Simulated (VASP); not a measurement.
# Li2FeF4 (I-4) in VASP: single point with PBEsol

Aim: the single point of Li2FeF4 with PBEsol.

Everything below comes from runs of VASP 6.6.1. Logs are shortened: lines on timing, memory, paths and dates and some standing lists are left out, and cuts for length are marked.

## Step 1: The cell of the first run

The structure is tetragonal, space group I-4 (No. 82). The conventional cell has a = 4.886 Å, b = 4.886 Å, c = 8.356 Å, α = 90.00°, β = 90.00°, γ = 90.00°. Li (site symmetry -4) has 4 F at 1.92 Å within 2.6 Å. Within 2.5 Å of Li (site symmetry -4) lie 4 F at 1.89 Å. Fe (site symmetry -4) has 4 F at 2.01 Å within 2.7 Å. F (site symmetry 1) has 2 Li at 1.89 to 1.92 Å and 1 Fe at 2.01 Å within 2.5 Å.

## Step 2: Single point, PBEsol, collinear spin, ferromagnetic start

The input, INCAR:

```
ALGO = Normal ; EDIFF = 1E-7
ENCUT = 520 ; GGA = PS
ISIF = 2 ; ISMEAR = 0
ISPIN = 2 ; LASPH = True
LCHARG = False ; LMAXMIX = 4
LORBIT = 11 ; LREAL = False
LWAVE = False ; MAGMOM = 0 0 3.31 0.06 0.06 0.06 0.06
NBANDS = 34 ; NELECT = 42.25
NELM = 150 ; PREC = Accurate
SIGMA = 0.05
```

The input, KPOINTS:

```
k-points
0
Gamma
  6 6 6
```

The input, POSCAR:

```
Li2FeF4
1.0
    4.8863020000      0.0000000000      0.0000000000
    0.0000000000      4.8863020000      0.0000000000
   -2.4431510000     -2.4431510000      4.1780710000
Li Fe F
2 1 4
Direct
    0.5000000000      0.5000000000      0.0000000000
    0.7500000000      0.2500000000      0.5000000000
    0.0000000000      0.0000000000      0.0000000000
    0.6732730000      0.1870840000      0.7844090000
    0.8129160000      0.8888640000      0.2155910000
    0.1111360000      0.5973250000      0.7844090000
    0.4026750000      0.3267270000      0.2155910000
```

Potentials or basis: VASP PAW PBE potentials, release 64 (Li_sv, Fe, F).

Started as:

```
$ cat potpaw_PBE.64/Li_sv/POTCAR potpaw_PBE.64/Fe/POTCAR potpaw_PBE.64/F/POTCAR > POTCAR
$ mpirun -np 1 vasp_std > vasp.out
```

OUTCAR:

```text
EDIFF = 1E-7
   ENCUT = 520
   GGA = PS
   ISIF = 2
   ISMEAR = 0
   ISPIN = 2
   LASPH = True
   LORBIT = 11
   LREAL = False
   NELECT = 42.25
   NELM = 150
   PREC = Accurate

 ion  position               nearest neighbor table
   1  0.500  0.500  0.000-   5 1.92   6 1.92   4 1.92   7 1.92
   2  0.750  0.250  0.500-   4 1.89   7 1.89   5 1.89   6 1.89
   3  0.000  0.000  0.000-   7 2.01   4 2.01   6 2.01   5 2.01
   4  0.673  0.187  0.784-   2 1.89   1 1.92   3 2.01
   5  0.813  0.889  0.216-   2 1.89   1 1.92   3 2.01
   6  0.111  0.597  0.784-   2 1.89   1 1.92   3 2.01
   7  0.403  0.327  0.216-   2 1.89   1 1.92   3 2.01

  LATTYP: Found a body centered tetragonal cell.
 ALAT       =     4.8863020000
 C/A-ratio  =     1.7101157481

  Lattice vectors:

 A1 = (   2.4431510000,  -2.4431510000,  -4.1780710000)
 A2 = (  -2.4431510000,   2.4431510000,  -4.1780710000)
 A3 = (   2.4431510000,   2.4431510000,   4.1780710000)

Analysis of symmetry for initial positions (statically):
=====================================================================
 Subroutine PRICEL returns:
 Original cell was already a primitive cell.

 Routine SETGRP: Setting up the symmetry group for a
 body centered tetragonal supercell.

 Subroutine GETGRP returns: Found  4 space group operations
 (whereof  4 operations were pure point group operations)
 out of a pool of 16 trial point group operations.

The static configuration has the point symmetry S_4 .

Analysis of symmetry for dynamics (positions and initial velocities):
=====================================================================
 Subroutine PRICEL returns:
 Original cell was already a primitive cell.

 Routine SETGRP: Setting up the symmetry group for a
 body centered tetragonal supercell.

 Subroutine GETGRP returns: Found  4 space group operations
 (whereof  4 operations were pure point group operations)
 out of a pool of 16 trial point group operations.

The dynamic configuration has the point symmetry S_4 .

Analysis of structural, dynamic, and magnetic symmetry:
=====================================================================
 Subroutine PRICEL returns:
 Original cell was already a primitive cell.

 Routine SETGRP: Setting up the symmetry group for a
 body centered tetragonal supercell.

 Subroutine GETGRP returns: Found  4 space group operations
 (whereof  4 operations were pure point group operations)
 out of a pool of 16 trial point group operations.

The overall configuration has the point symmetry S_4 .

 Subroutine INISYM returns: Found  4 space group operations
 (whereof  4 operations are pure point group operations),
 and found     1 'primitive' translations

----------------------------------------------------------------------------------------

                                     Primitive cell

  volume of cell :      99.7554

  direct lattice vectors                    reciprocal lattice vectors
     4.886302000  0.000000000  0.000000000     0.204653744  0.000000000  0.119672452
     0.000000000  4.886302000  0.000000000     0.000000000  0.204653744  0.119672452
    -2.443151000 -2.443151000  4.178071000     0.000000000  0.000000000  0.239344903

  length of vectors
     4.886302000  4.886302000  5.421646512     0.237075201  0.237075201  0.239344903

  position of ions in fractional coordinates (direct lattice)
     0.500000000  0.500000000  0.000000000
     0.750000000  0.250000000  0.500000000
     0.000000000  0.000000000  0.000000000
     0.673273000  0.187084000  0.784409000
     0.812916000  0.888864000  0.215591000
     0.111136000  0.597325000  0.784409000
     0.402675000  0.326727000  0.215591000

  ion indices of the primitive-cell ions
   primitive index   ion index
                 1           1
                 2           2
                 3           3
                 4           4
                 5           5
                 6           6
                 7           7

----------------------------------------------------------------------------------------

 KPOINTS: k-points

Automatic generation of k-mesh.
 Grid dimensions read from file:
 generate k-points for:    6    6    6

 Generating k-lattice:

  Cartesian coordinates                     Fractional coordinates (reciprocal lattice)
     0.034108957  0.000000000  0.019945409     0.166666667  0.000000000 -0.000000000
     0.000000000  0.034108957  0.019945409     0.000000000  0.166666667 -0.000000000
     0.000000000  0.000000000  0.039890817     0.000000000  0.000000000  0.166666667

  Length of vectors
     0.039512533  0.039512533  0.039890817

  Shift w.r.t. Gamma in fractional coordinates (k-lattice)
     0.000000000  0.000000000  0.000000000

 Subroutine IBZKPT returns following result:
 ===========================================

 Found     36 irreducible k-points:

 Following reciprocal coordinates:
            Coordinates               Weight
  0.000000  0.000000  0.000000      1.000000
  0.166667  0.000000  0.000000      8.000000
  0.333333  0.000000  0.000000      8.000000
  0.500000  0.000000  0.000000      4.000000
  0.166667  0.166667  0.000000      8.000000
  0.333333  0.166667  0.000000      8.000000
[... 16 lines left out ...]
  0.166667  0.166667  0.166667      8.000000
  0.333333  0.166667  0.166667      8.000000
 [... further k-points ...]
   k-points           NKPTS =     36   k-points in BZ     NKDIM =     36   number of bands    NBANDS=     34
   number of dos      NEDOS =    301   number of ions     NIONS =      7
   total plane-waves  NPLWV =  51840
   dimension x,y,z NGX =    36 NGY =   36 NGZ =   40
   dimension x,y,z NGXF=    72 NGYF=   72 NGZF=   80
   ions per type =               2   1   4
   NGX,Y,Z   is equivalent  to a cutoff of  12.25, 12.25, 12.27 a.u.
   NGXF,Y,Z  is equivalent  to a cutoff of  24.50, 24.50, 24.53 a.u.
 SYSTEM =  unknown system
   PREC   = accura    normal or accurate (medium, high low for compatibility)
   ISTART =      0    job   : 0-new  1-cont  2-samecut
   ICHARG =      2    charge: 1-file 2-atom 10-const
   ISPIN  =      2    spin polarized calculation?
   LNONCOLLINEAR =      F non collinear calculations
   LSORBIT =      F    spin-orbit coupling
   LASPH  =      T    aspherical Exc in radial PAW
   ENCUT  =  520.0 eV  38.22 Ry    6.18 a.u.   9.09  9.09 10.08*2*pi/ulx,y,z
   NELM   =    150;   NELMIN=  2; NELMDL= -5     # of ELM steps
   EDIFF  = 0.1E-06   stopping-criterion for ELM
   LREAL  =      F    real-space projection
   EDIFFG = 0.1E-05   stopping-criterion for IOM
   NSW    =      0    number of steps for IOM
   IBRION =     -1    ionic relax: 0-MD 1-quasi-New 2-CG
   NFREE  =      0    steps in history (QN), initial steepest desc. (CG)
   ISIF   =      2    stress and relaxation
   ISYM   =      2    0-nonsym 1-usesym 2-fastsym
   POTIM  = 0.5000    time-step for ionic-motion
   TEBEG  =    0.0;   TEEND  =   0.0 temperature during run
   PSTRESS=    0.0 pullay stress
   NELECT =      42.2500    total number of electrons
   NUPDOWN=      -1.0000    fix difference up-down
   EMIN   =  10.00;   EMAX   =-10.00  energy-range for DOS
   EFERMI =   0.00;   METHOD = LEGACY
   ISMEAR =     0;   SIGMA  =   0.05  broadening in eV -4-tet -1-fermi 0-gaus
   EFERMI_NEDOS =   21; number of points for ismear=-14 and -15
   IALGO  =     38    algorithm
   IMIX   =      4    mixing-type and parameters
     AMIX     =   0.40;   BMIX     =  1.00
     AMIX_MAG =   1.60;   BMIX_MAG =  1.00
  volume/ion in A,a.u.               =      14.25        96.17
  Fermi-wavevector in a.u.,A,eV,Ry     =   1.229433  2.323292 20.565287  1.511506
  Thomas-Fermi vector in A             =   2.364321
   LORBIT       =     11    0 simple, 1 ext, 2 COOP (PROOUT), +10 PAW based schemes
   GGA     = PS    functional components
   LHFCALC =     F    Hartree Fock is set to
   AEXX    =    0.0000 exact exchange contribution
   IVDW    =     0    specifies the selected vdW correction
   LEPSILON=     F    determine dielectric tensor
   LRPA    =     F    only Hartree local field effects (RPA)
 spin polarized calculation
 Gauss-broadening in eV      SIGMA  =   0.05
  energy-cutoff  :      520.00
  volume of cell :       99.76
 maximum number of plane-waves:      2716
   NGX = 19   NGY = 19   NGZ = 21

 number of electron      42.2500003 magnetization       3.7500230

 Free energy of the ion-electron system (eV)
  ---------------------------------------------------
  ext. energy  EPLUGINS =         0.00000000
  ---------------------------------------------------
  free energy    TOTEN  =       -36.90012287 eV

  energy without entropy =      -36.88924807  energy(sigma->0) =      -36.89468547

 E-fermi :   1.5359     XC(G=0):  -8.2525

 val. band max:        1.3684274007   @ k =   0.5000   0.5000   0.1667
 cond. band min:       1.5446539528   @ k =   0.5000   0.5000   0.1667
 fundamental gap:      0.1762265521
 Fermi energy:         1.5358563384

 spin component 1

 k-point     1 :       0.0000    0.0000    0.0000
  band No.  band energies     occupation
      1     -43.8887      1.00000
      2     -43.7215      1.00000
      3     -23.1360      1.00000
      4     -22.9065      1.00000
      5     -22.9065      1.00000
      6     -22.8812      1.00000
[... 25 lines left out ...]
     32      11.9282      0.00000
     33      11.9282      0.00000

 k-point     2 :       0.1667    0.0000    0.0000
  band No.  band energies     occupation
      1     -43.8886      1.00000
      2     -43.7216      1.00000
      3     -23.1202      1.00000
      4     -22.9225      1.00000
      5     -22.9085      1.00000
      6     -22.8789      1.00000
[... 25 lines left out ...]
     32      11.8126      0.00000
     33      12.5343      0.00000
[... 754 lines left out ...]
     32      12.6324      0.00000
     33      13.0831      0.00000

 k-point    24 :       0.3333    0.1667    0.1667
  band No.  band energies     occupation
      1     -43.8884      1.00000
      2     -43.7219      1.00000
      3     -23.0427      1.00000
      4     -22.9677      1.00000
      5     -22.9266      1.00000
      6     -22.8946      1.00000
[... 25 lines left out ...]
     32      12.1079      0.00000
     33      12.8249      0.00000

 [... further k-points ...]

 spin component 2

 k-point     1 :       0.0000    0.0000    0.0000
  band No.  band energies     occupation
      1     -43.8874      1.00000
      2     -43.7206      1.00000
      3     -23.0384      1.00000
      4     -22.8103      1.00000
      5     -22.8103      1.00000
      6     -22.7842      1.00000
[... 25 lines left out ...]
     32      12.1289      0.00000
     33      12.1289      0.00000

 k-point     2 :       0.1667    0.0000    0.0000
  band No.  band energies     occupation
      1     -43.8873      1.00000
      2     -43.7206      1.00000
      3     -23.0226      1.00000
      4     -22.8262      1.00000
      5     -22.8121      1.00000
      6     -22.7820      1.00000
[... 25 lines left out ...]
     32      11.9807      0.00000
     33      12.8121      0.00000
[... 754 lines left out ...]
     32      12.9084      0.00000
     33      13.3245      0.00000

 k-point    24 :       0.3333    0.1667    0.1667
  band No.  band energies     occupation
      1     -43.8871      1.00000
      2     -43.7209      1.00000
      3     -22.9448      1.00000
      4     -22.8719      1.00000
      5     -22.8301      1.00000
      6     -22.7980      1.00000
[... 25 lines left out ...]
     32      12.4048      0.00000
     33      13.2805      0.00000

 [... further k-points ...]

 [bands above 33 left out]

------------------------ aborting loop because EDIFF is reached ----------------------------------------

  FORCE on cell =-STRESS in cart. coord.  units (eV):
  Direction    XX          YY          ZZ          XY          YZ          ZX
  --------------------------------------------------------------------------------------
  -------------------------------------------------------------------------------------
  Total       -1.0878704     -1.0878704     -0.8970839     -0.0000005      0.0000000     -0.0000000
  in kB      -17.4723506    -17.4723506    -14.4081174     -0.0000079      0.0000000     -0.0000000
  external PRESSURE =     -16.4509395 kB  Pullay stress =       0.0000000 kB

 VOLUME and BASIS-vectors are now :
 -----------------------------------------------------------------------------
  energy-cutoff  :      520.00
  volume of cell :       99.76
      direct lattice vectors                 reciprocal lattice vectors
     4.886302000  0.000000000  0.000000000     0.204653744  0.000000000  0.119672452
     0.000000000  4.886302000  0.000000000     0.000000000  0.204653744  0.119672452
    -2.443151000 -2.443151000  4.178071000     0.000000000  0.000000000  0.239344903

 POSITION                                       TOTAL-FORCE (eV/Angst)
 -----------------------------------------------------------------------------------
      2.44315      2.44315      0.00000         0.000000     -0.000000      0.000000
      2.44315      0.00000      2.08904         0.000000     -0.000000      0.000000
      0.00000      0.00000      0.00000         0.000000     -0.000000      0.000000
      1.37339     -1.00228      3.27732         0.140292     -0.048877      0.205943
      3.44543      3.81654      0.90075         0.048877      0.140292     -0.205943
     -1.37339      1.00228      3.27732        -0.140292      0.048877      0.205943
      1.44087      1.06977      0.90075        -0.048877     -0.140292     -0.205943
 -----------------------------------------------------------------------------------
    total drift:                                0.000080      0.000073     -0.000001

  FREE ENERGIE OF THE ION-ELECTRON SYSTEM (eV)
  ---------------------------------------------------
  free  energy   TOTEN  =       -36.9001228678 eV

  energy  without entropy=      -36.8892480745  energy(sigma->0) =      -36.89468547

 total charge

# of ion       s       p       d       tot
------------------------------------------
    1        2.017   0.053   0.000   2.069
    2        2.022   0.062   0.000   2.084
    3        0.258   0.301   6.165   6.724
    4        1.728   4.363   0.000   6.091
    5        1.728   4.363   0.000   6.091
    6        1.728   4.363   0.000   6.091
    7        1.728   4.363   0.000   6.091
--------------------------------------------------
tot         11.210  17.869   6.165  35.243

 magnetization (x)

# of ion       s       p       d       tot
------------------------------------------
    1        0.000   0.001   0.000   0.001
    2        0.000   0.000   0.000   0.001
    3        0.010   0.034   3.381   3.425
    4        0.002   0.043   0.000   0.044
    5        0.002   0.043   0.000   0.044
    6        0.002   0.043   0.000   0.044
    7        0.002   0.043   0.000   0.044
--------------------------------------------------
tot          0.017   0.206   3.381   3.604
```

Wall time 3.7 min (1 thread of Intel Xeon Platinum 8259CL at 2.50GHz (Skylake/Cascade Lake), shared host); peak memory 0.36 GiB.

Results:

```yaml
Free_energy: -36.9001 eV
Largest_force: 0.254 eV/Å
Net_moment: 3.75 μB per cell
Site_moments: Li +0.00; Fe +3.42; F +0.04 μB
Valence_electrons_inside_the_program's_atomic_spheres: Li 2.07, 2.08; Fe 6.72; F 6.09
```

Forces on the atoms (eV/Å):
```
Li   0.000  0.000  0.000
Li   0.000  0.000  0.000
Fe   0.000  0.000  0.000
F    0.140 -0.049  0.206
F    0.049  0.140 -0.206
F   -0.140  0.049  0.206
F   -0.049 -0.140 -0.206
```

Levels at points of the mesh, in eV from the Fermi level:
Spin up:
| k point | band 21 | band 22 | band 23 | band 24 | band 25 | band 26 |
| --- | --- | --- | --- | --- | --- | --- |
| (0.00, 0.00, 0.00) | -2.63 | -2.43 | -2.07 | 0.51 | 5.44 | 6.60 |
| (0.50, 0.00, 0.00) | -2.65 | -2.35 | -2.11 | 2.46 | 3.55 | 5.99 |
| (0.50, 0.50, 0.00) | -2.62 | -2.45 | -2.09 | 3.22 | 4.53 | 4.92 |
| (0.00, 0.00, 0.50) | -2.65 | -2.34 | -2.16 | 2.65 | 3.03 | 5.07 |
Spin down:
```tsv
k point	band 17	band 18	band 19	band 20	band 21	band 22
(0.00, 0.00, 0.00)	-5.41	-5.41	-0.22	0.04	0.86	0.91
(0.50, 0.00, 0.00)	-5.43	-5.32	-0.18	0.02	0.80	0.90
(0.50, 0.50, 0.00)	-5.50	-5.40	-0.17	0.01	0.82	0.93
(0.00, 0.00, 0.50)	-5.38	-5.38	-0.22	0.05	0.89	0.89
```

Caveat: the cell carries a net charge on a neutralising background, which shifts energy and pressure; the cell is charged against a uniform background, so pressure and absolute levels hang on convention; the cutoff is under 1.25 times the usual one of these potentials, so pressure, stress and relaxed cells hold a basis-set (Pulay) error; the PAW data sets were made with another functional, which shifts forces and pressure a little; a cell with one magnetic atom can't hold antiferromagnetic order, which such compounds often take.
